Single crystals of SrTiO₃ were compressed in neon in a diamond-anvil cell, and the cubic cell edge was followed by synchrotron X-ray diffraction at room temperature ("Pressure-temperature phase diagram of SrTiO3 up to 53 GPa", 2009, arXiv:0910.0710). A Birch-Murnaghan fit up to 9.5 GPa, just short of the tetragonal phase, gave the zero-pressure volume and K₀′, the pressure derivative of the bulk modulus.

```
quantity, as the paper describes it                                            measured      unit  conditions        method                                             source
cell volume: V0 at zero pressure from Birch-Murnaghan fit to measured volumes  59.66 ± 0.01  Å³    room temperature  single-crystal synchrotron XRD, equation of state  this paper
bulk modulus derivative: K0', third-order Birch-Murnaghan, 0-9.5 GPa           6.4 ± 0.8     –     room temperature  single-crystal synchrotron XRD, equation of state  this paper
```

The volume is the main quantity, and the target is a miss of 1.5 % or less. Nothing tighter would mean much: static nuclei leave out zero-point and thermal expansion, by a recalled rule of thumb roughly 0.3 to 1.5 % of the volume. K₀′, uncertain by an eighth, cannot be held to that target.

**PBE, 300 eV, 4×4×4 mesh.** This rung should find a rough cell in seconds; the first relaxation in VASP took 17 s of CPU time. The volume is 1.9 % too large and misses the target. For K₀′ the energy was computed at seven volumes, the middle one shown here. `ISIF = 2` holds the cell fixed, and the closing table feeds the fit.

Input file:

```
=== INCAR ===
ALGO = Normal ; EDIFF = 1E-7
EDIFFG = -0.01 ; ENCUT = 300
GGA = PE ; IBRION = 2
ISIF = 2 ; ISMEAR = 0
LASPH = T ; LCHARG = F
LREAL = F ; LWAVE = F
NELM = 80 ; NSW = 40
PREC = Accurate ; SIGMA = 0.03
=== KPOINTS ===
k-points
0
Gamma
  4 4 4
=== POSCAR ===
SrTiO3
1.0
    3.9321477666      0.0000000000     -0.0000000000
    0.0000000000      3.9321477666      0.0000000000
   -0.0000000000      0.0000000000      3.9321477666
  Sr              Ti              O
     1     1     3
Direct
     0.5000000000000000    0.5000000000000000    0.5000000000000000
     0.0000000000000000    0.0000000000000000    0.0000000000000000
     0.5000000000000000    0.0000000000000000    0.0000000000000000
     0.0000000000000000    0.5000000000000000    0.0000000000000000
     0.0000000000000000    0.0000000000000000    0.5000000000000000
=== PAW datasets ===
Sr_sv Ti_sv O_s (PBE set)
[the cell comes from an earlier relaxation]
```

Command:

```
mpirun -np 1 vasp_std > vasp.out
```

What it prints ([...] marks what is left out):

```
--- OSZICAR ---
N       E                     dE             d eps       ncg     rms          rms(c)
[...]
DAV:  17    -0.400686848591E+02    0.12499E-06   -0.54079E-07   432   0.552E-03    0.763E-04
DAV:  18    -0.400686848147E+02    0.44371E-07   -0.31978E-08   248   0.151E-03
   1 F= -.40068685E+02 E0= -.40068685E+02  d E =-.400687E+02
--- OUTCAR ---
 Subroutine INISYM returns: Found 48 space group operations
 Found     10 irreducible k-points:
   k-points           NKPTS =     10   k-points in BZ     NKDIM =     10   number of bands    NBANDS=     24
[...]
  in kB        0.4681931      0.4681931      0.4681931      0.0000000      0.0000000     -0.0000000
  external PRESSURE =       0.4681931 kB  Pullay stress =       0.0000000 kB
[...]
 VOLUME and BASIS-vectors are now :
  energy-cutoff  :      300.00
  volume of cell :       60.80
      direct lattice vectors                 reciprocal lattice vectors
     3.932147767  0.000000000  0.000000000     0.254313942  0.000000000  0.000000000
     0.000000000  3.932147767  0.000000000     0.000000000  0.254313942  0.000000000
     0.000000000  0.000000000  3.932147767     0.000000000  0.000000000  0.254313942
[...]
 POSITION                                       TOTAL-FORCE (eV/Angst)
      1.96607      1.96607      1.96607         0.000000      0.000000      0.000000
      0.00000      0.00000      0.00000         0.000000      0.000000      0.000000
      1.96607      0.00000      0.00000         0.000000      0.000000      0.000000
      0.00000      1.96607      0.00000         0.000000      0.000000      0.000000
      0.00000      0.00000      1.96607         0.000000      0.000000      0.000000
[...]
  FREE ENERGIE OF THE ION-ELECTRON SYSTEM (eV)
  free  energy   TOTEN  =       -40.0686848147 eV
  energy  without entropy=      -40.0686848147  energy(sigma->0) =      -40.06868481
[...]
 reached required accuracy - stopping structural energy minimisation
[...]
[table of the fit, gathered from the runs at each volume]
  V (A^3/cell)   E(sigma->0) (eV)   P (GPa)
      57.1501       -39.892343     12.55
      58.3661       -39.979989      7.86
      59.5821       -40.040869      3.77
      60.7980       -40.068685      0.05
      62.0140       -40.067663     -3.33
      63.2299       -40.046151     -6.29
      64.4459       -39.997262     -9.07
```

The run used 8 s of wall time (7.5 s of CPU time) on 1 MPI rank of Intel Xeon Platinum 8488C (Sapphire Rapids), shared host; peak memory 0.13 GiB.

The fitted K₀′ of 2.65 looks like a fault of these settings. The steps between neighbouring energies change by 0.027, 0.033, 0.029, 0.020 and 0.027 eV, where a smooth curve would show a steady decline. The pressures in the same table do run smoothly, and the way their slope changes implies a K₀′ slightly above 4. The likely cause is the low cutoff, at which the number of plane waves jumps with volume.

**PBE, 600 eV, 8×8×8 mesh.** The next rung should cure the basis error, and it also replaces the soft oxygen dataset `O_s` by `O`. The first relaxation took 2.7 min on the same processor type. The miss grows to 2.5 %, so the coarse run had been flattered by its settings. Thermal expansion would widen the gap further; what remains is PBE's familiar tendency to make solids too large. The equation-of-state run ended unconverged, so K₀′ is missing.

**PBEsol, same mesh and cutoff.** This functional is built to correct that tendency at similar expected cost. The volume comes out 1.0 % too small, which meets the target. Its equation-of-state run also ended unconverged, so the success covers the volume alone.

```
quantity                          level                       computed  measured      computed − measured  CPU time in min (processor)
cell volume (Å³)                  PBE, coarse k mesh, 300 eV  60.80     59.66 ± 0.01  +1.14 (+1.9 %)       –
                                  PBE                         61.17                   +1.51 (+2.5 %)       –
                                  PBEsol                      59.08                   −0.58 (−1.0 %)       –
bulk modulus pressure derivative  PBE, coarse k mesh, 300 eV  2.65      6.4 ± 0.8     −3.75 (−58.7 %)      0.89 (Xeon 8488C)
```

The agreement may well be earned: the missing expansion has the right sign, and its rough size given above could cover the gap. It was not computed here, so some cancellation of errors cannot be excluded. The paper's own data show the effect of heat, though only above room temperature, with an edge of 3.8915 Å at room temperature and 2.15 GPa but 3.9000 Å at 467 K and 2.5 GPa.

Three further levels were run at the same mesh and cutoff.

```
quantity                          level       computed  measured      computed − measured  CPU time in min (processor)
cell volume (Å³)                  PBE+D3(BJ)  59.93     59.66 ± 0.01  +0.27 (+0.5 %)       –
                                  RPBE        62.80                   +3.14 (+5.3 %)       –
                                  AM05        59.31                   −0.35 (−0.6 %)       –
bulk modulus pressure derivative  PBE+D3(BJ)  4.36      6.4 ± 0.8     −2.04 (−31.9 %)      2.7 (Xeon 6975P)
```

PBE+D3(BJ) has the smallest bare miss in volume, but expansion would carry it away from the measurement. AM05 cannot be separated from PBEsol within the thermal allowance, and RPBE is far too large. RPBE and AM05 lack K₀′; an equation of state planned with LDA did not finish in time.

The PBE+D3(BJ) value of K₀′, 4.36, lies about two and a half standard uncertainties below the measured one. The form of the fitted equation matters little: a Murnaghan fit to the same data gives 6.2 ± 0.7. Earlier measurements cited in the paper gave 4.4, 5.25 and 5.81 over shorter pressure ranges, with bulk moduli of 176, 171.6 and 172.1 GPa; the first pair nearly coincides with the PBE+D3(BJ) fit. In such fits a high K₀′ goes with a low bulk modulus: the paper finds 165 ± 3 GPa, or 174 ± 6 GPa from a Murnaghan fit below 6 GPa, against 176.7 GPa computed. The paper's Raman bands also change visibly between 3 and 6 GPa, inside the range of the fit; its authors put this down to possible local changes, not to the average structure. Whether the functional, the static nuclei or the fit to the measured volumes is at fault stays open.

For the volume, the setting that mattered most was the `GGA` line: changing `PE` to `PS` (PBEsol) moved it by 2.09 Å³, while the finer mesh, higher cutoff and harder oxygen dataset together moved it by 0.37 Å³.

Results with r2SCAN are not shown here.
